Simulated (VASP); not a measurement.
# KPt (P-6m2) in VASP: further runs

The runs below take KPt through single point, with PBEsol+D3(BJ).

Program: VASP 6.6.1. These are calculated values, not measurements. Logs are shortened: lines on timing, memory, paths and dates and some standing lists are left out, and cuts for length are marked.

**1. The structure**

It takes space group P-6m2 (No. 187, hexagonal). Conventional cell: a = 2.889 Å, b = 2.889 Å, c = 5.147 Å, α = 90.00°, β = 90.00°, γ = 120.00°. K (site symmetry -6m2) is surrounded by 6 K at 2.89 Å and 6 Pt at 3.07 Å. Pt (site symmetry -6m2) is surrounded by 6 Pt at 2.89 Å and 6 K at 3.07 Å.

The cell comes from a database or a generator and needn't be the stable form of this composition.

**2. Single point, PBEsol+D3(BJ)**

The input, INCAR:

```
  ALGO = Normal
  EDIFF = 1E-6
  ENCUT = 520
  GGA = PS
  ISIF = 2
  ISMEAR = -1
  IVDW = 12
  LASPH = T
  LCHARG = F
  LREAL = F
  LWAVE = F
  NBANDS = 16
  NELM = 60
  PREC = Accurate
  SIGMA = 0.05
```

The input, KPOINTS:

```
k-points
0
Gamma
  18 18 9
```

The input, POSCAR:

```
KPt
1.0
    2.8894846805     -0.0000027796      0.0000000000
   -1.4447399330      2.5023685270      0.0000000000
    0.0000000000      0.0000000000      5.1472011101
K Pt
1 1
Direct
    0.3333333333      0.6666666667      0.5000000000
    0.0000000000      0.0000000000      0.0000000000
```

Potentials or basis: VASP PAW PBE potentials, release 64 (K_sv, Pt).

Launch:

```sh
cat potpaw_PBE.64/K_sv/POTCAR potpaw_PBE.64/Pt/POTCAR > POTCAR
mpirun -np 1 vasp_std > vasp.out
```

OUTCAR:

```text
EDIFF = 1E-6
   ENCUT = 520
   GGA = PS
   ISIF = 2
   ISMEAR = -1
   IVDW = 12
   LASPH = T
   LREAL = F
   NELM = 60
   PREC = Accurate
 IVDW          = 12

 ion  position               nearest neighbor table
   1  0.333  0.667  0.500-   2 3.07   2 3.07   2 3.07   2 3.07   2 3.07   2 3.07
   2  0.000  0.000  0.000-   1 3.07   1 3.07   1 3.07   1 3.07   1 3.07   1 3.07

  LATTYP: Found a hexagonal cell.
 ALAT       =     2.8894846805
 C/A-ratio  =     1.7813560822

  Lattice vectors:

 A1 = (   2.8894846805,  -0.0000027796,   0.0000000000)
 A2 = (  -1.4447399330,   2.5023685270,   0.0000000000)
 A3 = (   0.0000000000,   0.0000000000,   5.1472011101)

Analysis of symmetry for initial positions (statically):
=====================================================================
 Subroutine PRICEL returns:
 Original cell was already a primitive cell.

 Routine SETGRP: Setting up the symmetry group for a
 hexagonal supercell.

 Subroutine GETGRP returns: Found 12 space group operations
 (whereof 12 operations were pure point group operations)
 out of a pool of 24 trial point group operations.

The static configuration has the point symmetry D_3h.

Analysis of symmetry for dynamics (positions and initial velocities):
=====================================================================
 Subroutine PRICEL returns:
 Original cell was already a primitive cell.

 Routine SETGRP: Setting up the symmetry group for a
 hexagonal supercell.

 Subroutine GETGRP returns: Found 12 space group operations
 (whereof 12 operations were pure point group operations)
 out of a pool of 24 trial point group operations.

The dynamic configuration has the point symmetry D_3h.

 Subroutine INISYM returns: Found 12 space group operations
 (whereof 12 operations are pure point group operations),
 and found     1 'primitive' translations

----------------------------------------------------------------------------------------

                                     Primitive cell

  volume of cell :      37.2171

  direct lattice vectors                    reciprocal lattice vectors
     2.889484680 -0.000002780  0.000000000     0.346082664  0.199810475  0.000000000
    -1.444739933  2.502368527  0.000000000     0.000000384  0.399621616  0.000000000
     0.000000000  0.000000000  5.147201110     0.000000000  0.000000000  0.194280344

  length of vectors
     2.889484681  2.889484681  5.147201110     0.399621616  0.399621616  0.194280344

  position of ions in fractional coordinates (direct lattice)
     0.333333333  0.666666667  0.500000000
     0.000000000  0.000000000  0.000000000

  ion indices of the primitive-cell ions
   primitive index   ion index
                 1           1
                 2           2

----------------------------------------------------------------------------------------

 KPOINTS: k-points

Automatic generation of k-mesh.
 Grid dimensions read from file:
 generate k-points for:   18   18    9

 Generating k-lattice:

  Cartesian coordinates                     Fractional coordinates (reciprocal lattice)
     0.019226815  0.011100582  0.000000000     0.055555556  0.000000000  0.000000000
     0.000000021  0.022201201  0.000000000     0.000000000  0.055555556  0.000000000
     0.000000000  0.000000000  0.021586705     0.000000000  0.000000000  0.111111111

  Length of vectors
     0.022201201  0.022201201  0.021586705

  Shift w.r.t. Gamma in fractional coordinates (k-lattice)
     0.000000000  0.000000000  0.000000000

 Subroutine IBZKPT returns following result:
 ===========================================

 Found    185 irreducible k-points:

 Following reciprocal coordinates:
            Coordinates               Weight
  0.000000  0.000000  0.000000      1.000000
  0.055556  0.000000  0.000000      6.000000
  0.111111  0.000000  0.000000      6.000000
  0.166667 -0.000000  0.000000      6.000000
  0.222222  0.000000  0.000000      6.000000
  0.277778  0.000000  0.000000      6.000000
[... 16 lines left out ...]
  0.333333  0.111111  0.000000     12.000000
  0.388889  0.111111  0.000000     12.000000
 [... further k-points ...]
   k-points           NKPTS =    185   k-points in BZ     NKDIM =    185   number of bands    NBANDS=     16
   number of dos      NEDOS =    301   number of ions     NIONS =      2
   total plane-waves  NPLWV =  23040
   dimension x,y,z NGX =    24 NGY =   24 NGZ =   40
   dimension x,y,z NGXF=    48 NGYF=   48 NGZF=   80
   ions per type =               1   1
   NGX,Y,Z   is equivalent  to a cutoff of  13.81, 13.81, 12.92 a.u.
   NGXF,Y,Z  is equivalent  to a cutoff of  27.62, 27.62, 25.84 a.u.
 SYSTEM =  unknown system
   PREC   = accura    normal or accurate (medium, high low for compatibility)
   ISTART =      0    job   : 0-new  1-cont  2-samecut
   ICHARG =      2    charge: 1-file 2-atom 10-const
   ISPIN  =      1    spin polarized calculation?
   LNONCOLLINEAR =      F non collinear calculations
   LSORBIT =      F    spin-orbit coupling
   LASPH  =      T    aspherical Exc in radial PAW
   ENCUT  =  520.0 eV  38.22 Ry    6.18 a.u.   5.37  5.37  9.57*2*pi/ulx,y,z
   NELM   =     60;   NELMIN=  2; NELMDL= -5     # of ELM steps
   EDIFF  = 0.1E-05   stopping-criterion for ELM
   LREAL  =      F    real-space projection
   EDIFFG = 0.1E-04   stopping-criterion for IOM
   NSW    =      0    number of steps for IOM
   IBRION =     -1    ionic relax: 0-MD 1-quasi-New 2-CG
   NFREE  =      0    steps in history (QN), initial steepest desc. (CG)
   ISIF   =      2    stress and relaxation
   ISYM   =      2    0-nonsym 1-usesym 2-fastsym
   POTIM  = 0.5000    time-step for ionic-motion
   TEBEG  =    0.0;   TEEND  =   0.0 temperature during run
   PSTRESS=    0.0 pullay stress
   NELECT =      19.0000    total number of electrons
   NUPDOWN=      -1.0000    fix difference up-down
   EMIN   =  10.00;   EMAX   =-10.00  energy-range for DOS
   EFERMI =   0.00;   METHOD = LEGACY
   ISMEAR =    -1;   SIGMA  =   0.05  broadening in eV -4-tet -1-fermi 0-gaus
   EFERMI_NEDOS =   21; number of points for ismear=-14 and -15
   IALGO  =     38    algorithm
   IMIX   =      4    mixing-type and parameters
     AMIX     =   0.40;   BMIX     =  1.00
     AMIX_MAG =   1.60;   BMIX_MAG =  1.00
  volume/ion in A,a.u.               =      18.61       125.58
  Fermi-wavevector in a.u.,A,eV,Ry     =   1.308414  2.472544 23.292455  1.711947
  Thomas-Fermi vector in A             =   2.439082
   LORBIT       =      0    0 simple, 1 ext, 2 COOP (PROOUT), +10 PAW based schemes
   GGA     = PS    functional components
   LHFCALC =     F    Hartree Fock is set to
   AEXX    =    0.0000 exact exchange contribution
   IVDW    =    12    specifies the selected vdW correction
   LEPSILON=     F    determine dielectric tensor
   LRPA    =     F    only Hartree local field effects (RPA)
 non-spin polarized calculation
  energy-cutoff  :      520.00
  volume of cell :       37.22
 maximum number of plane-waves:      1027
 NGX is ok and might be reduce to    24
   NGX = 11   NGY = 11   NGZ = 19

 number of electron      19.0000001 magnetization

 Free energy of the ion-electron system (eV)
  ---------------------------------------------------
  ext. energy  EPLUGINS =         0.00000000
  ---------------------------------------------------
  free energy    TOTEN  =        -7.47063783 eV

  energy without entropy =       -7.46438617  energy(sigma->0) =       -7.46751200

 E-fermi :   6.4275     XC(G=0): -11.4012

 val. band max:        6.4206834639   @ k =   0.2222   0.1667   0.2222
 cond. band min:       6.4403319673   @ k =   0.2222   0.1667   0.3333
 fundamental gap:      0.0196485034
 Fermi energy:         6.4275264104

 k-point     1 :       0.0000    0.0000    0.0000
  band No.  band energies     occupation
      1     -25.9275      2.00000
      2      -9.2722      2.00000
      3      -7.9227      2.00000
      4      -7.9227      2.00000
      5      -0.7466      2.00000
      6       2.7051      2.00000
[... 8 lines left out ...]
     15      15.9266      0.00000
     16      15.9266      0.00000

 k-point     2 :       0.0556    0.0000    0.0000
  band No.  band energies     occupation
      1     -25.9084      2.00000
      2      -9.2541      2.00000
      3      -8.0263      2.00000
      4      -7.9428      2.00000
      5      -0.6375      2.00000
      6       2.7558      2.00000
[... 8 lines left out ...]
     15      15.8515      0.00000
     16      15.8930      0.00000

 k-point     3 :       0.1111    0.0000    0.0000
  band No.  band energies     occupation
      1     -25.8528      2.00000
      2      -9.2016      2.00000
      3      -8.3160      2.00000
      4      -8.0002      2.00000
      5      -0.3198      2.00000
      6       2.8917      2.00000
[... 8 lines left out ...]
     15      15.7121      0.00000
     16      15.7981      0.00000

 k-point     4 :       0.1667   -0.0000    0.0000
  band No.  band energies     occupation
      1     -25.7660      2.00000
      2      -9.1196      2.00000
      3      -8.7386      2.00000
      4      -8.0865      2.00000
      5       0.1727      2.00000
      6       3.0531      2.00000
[... 8 lines left out ...]
     15      15.6581      0.00000
     16      15.6670      0.00000

 k-point     5 :       0.2222    0.0000    0.0000
  band No.  band energies     occupation
      1     -25.6566      2.00000
      2      -9.2286      2.00000
      3      -9.0165      2.00000
      4      -8.1900      2.00000
      5       0.7573      2.00000
      6       3.1004      2.00000
[... 8 lines left out ...]
     15      15.4941      0.00000
     16      15.8103      0.00000

 k-point     6 :       0.2778    0.0000    0.0000
  band No.  band energies     occupation
      1     -25.5366      2.00000
      2      -9.7231      2.00000
      3      -8.9035      2.00000
      4      -8.2973      2.00000
      5       1.2412      2.00000
      6       3.2314      2.00000
[... 8 lines left out ...]
     15      15.3281      0.00000
     16      16.1289      0.00000

 k-point     7 :       0.3333    0.0000    0.0000
  band No.  band energies     occupation
      1     -25.4201      2.00000
      2     -10.1677      2.00000
      3      -8.7939      2.00000
      4      -8.3958      2.00000
      5       1.4248      2.00000
      6       3.1663      2.00000
[... 8 lines left out ...]
     15      15.8909      0.00000
     16      16.2515      0.00000

 k-point     8 :       0.3889   -0.0000    0.0000
  band No.  band energies     occupation
      1     -25.3223      2.00000
      2     -10.5186      2.00000
      3      -8.7020      2.00000
      4      -8.4744      2.00000
      5       1.4071      2.00000
      6       2.8945      2.00000
[... 8 lines left out ...]
     15      16.2135      0.00000
     16      16.8934      0.00000

 k-point     9 :       0.4444    0.0000    0.0000
  band No.  band energies     occupation
      1     -25.2570      2.00000
      2     -10.7430      2.00000
      3      -8.6406      2.00000
      4      -8.5249      2.00000
      5       1.3512      2.00000
      6       2.7249      2.00000
[... 8 lines left out ...]
     15      16.4806      0.00000
     16      17.1278      0.00000
[... 172 lines left out ...]
 k-point    19 :       0.1111    0.1111    0.0000
  band No.  band energies     occupation
      1     -25.7171      2.00000
      2      -9.0735      2.00000
      3      -8.9263      2.00000
      4      -8.1762      2.00000
      5       0.4666      2.00000
      6       3.1846      2.00000
[... 8 lines left out ...]
     15      15.2900      0.00000
     16      15.9303      0.00000

 k-point    20 :       0.1667    0.1111    0.0000
  band No.  band energies     occupation
      1     -25.6132      2.00000
      2      -9.3416      2.00000
      3      -8.9755      2.00000
      4      -8.3171      2.00000
      5       1.0650      2.00000
      6       3.0320      2.00000
[... 8 lines left out ...]
     15      14.9281      0.00000
     16      16.2533      0.00000

 k-point    21 :       0.2222    0.1111    0.0000
  band No.  band energies     occupation
      1     -25.4994      2.00000
      2      -9.7649      2.00000
      3      -8.8682      2.00000
      4      -8.4652      2.00000
      5       1.6025      2.00000
      6       3.0590      2.00000
[... 8 lines left out ...]
     15      15.1669      0.00000
     16      16.7331      0.00000

 k-point    22 :       0.2778    0.1111    0.0000
  band No.  band energies     occupation
      1     -25.3892      2.00000
      2     -10.1496      2.00000
      3      -8.7644      2.00000
      4      -8.6010      2.00000
      5       1.7914      2.00000
      6       3.1741      2.00000
[... 8 lines left out ...]
     15      15.1808      0.00000
     16      17.1828      0.00000

 k-point    23 :       0.3333    0.1111    0.0000
  band No.  band energies     occupation
      1     -25.2969      2.00000
      2     -10.4559      2.00000
      3      -8.7091      2.00000
      4      -8.6775      2.00000
      5       1.7443      2.00000
      6       2.9349      2.00000
[... 8 lines left out ...]
     15      14.9974      0.00000
     16      16.7889      0.00000

 k-point    24 :       0.3889    0.1111    0.0000
  band No.  band energies     occupation
      1     -25.2354      2.00000
      2     -10.6528      2.00000
      3      -8.7783      2.00000
      4      -8.6195      2.00000
      5       1.6715      2.00000
      6       2.7841      2.00000
[... 8 lines left out ...]
     15      15.4051      0.00000
     16      16.5712      0.00000

 [... further k-points ...]

------------------------ aborting loop because EDIFF is reached ----------------------------------------

 Edisp (eV)   -1.08277

 E8    (eV) :    -0.7757

  FORCE on cell =-STRESS in cart. coord.  units (eV):
  Direction    XX          YY          ZZ          XY          YZ          ZX
  --------------------------------------------------------------------------------------
  -------------------------------------------------------------------------------------
  Total      -0.38659    -0.38659     0.45109    -0.00000     0.00000     0.00000
  in kB     -16.64238   -16.64238    19.41938    -0.00000     0.00000     0.00000
  external pressure =       -4.62 kB  Pullay stress =        0.00 kB

 VOLUME and BASIS-vectors are now :
 -----------------------------------------------------------------------------
  energy-cutoff  :      520.00
  volume of cell :       37.22
      direct lattice vectors                 reciprocal lattice vectors
     2.889484680 -0.000002780  0.000000000     0.346082664  0.199810475  0.000000000
    -1.444739933  2.502368527  0.000000000     0.000000384  0.399621616  0.000000000
     0.000000000  0.000000000  5.147201110     0.000000000  0.000000000  0.194280344

 POSITION                                       TOTAL-FORCE (eV/Angst)
 -----------------------------------------------------------------------------------
      0.00000      1.66824      2.57360         0.000000      0.000000      0.000000
      0.00000      0.00000      0.00000        -0.000000     -0.000000      0.000000
 -----------------------------------------------------------------------------------
    total drift:                                0.000000     -0.000000     -0.000000

  FREE ENERGIE OF THE ION-ELECTRON SYSTEM (eV)
  ---------------------------------------------------
  free  energy   TOTEN  =        -8.5534030225 eV

  energy  without entropy=       -8.5471513572  energy(sigma->0) =       -8.55027719
```

Run time: 31 s. Hardware: 1 thread of Intel Xeon 6975P-C (Granite Rapids), shared host; peak memory 0.26 GiB.

What came out:

| Quantity | Value |
| --- | --- |
| Free energy | -8.5534 eV |
| Pressure | -0.5 GPa |
| Band gap on the k mesh | none (metal or under the smearing width) |
| Dispersion energy per atom | -0.541 eV |

Caveat: three body term missing; the PAW data sets were made with another functional, which shifts forces and pressure a little; pairwise dispersion overbinds metals, which lowers pressure and volume. Spin-orbit coupling is left out, which matters for the levels of Pt.

(Continued in part 2 of 2.)
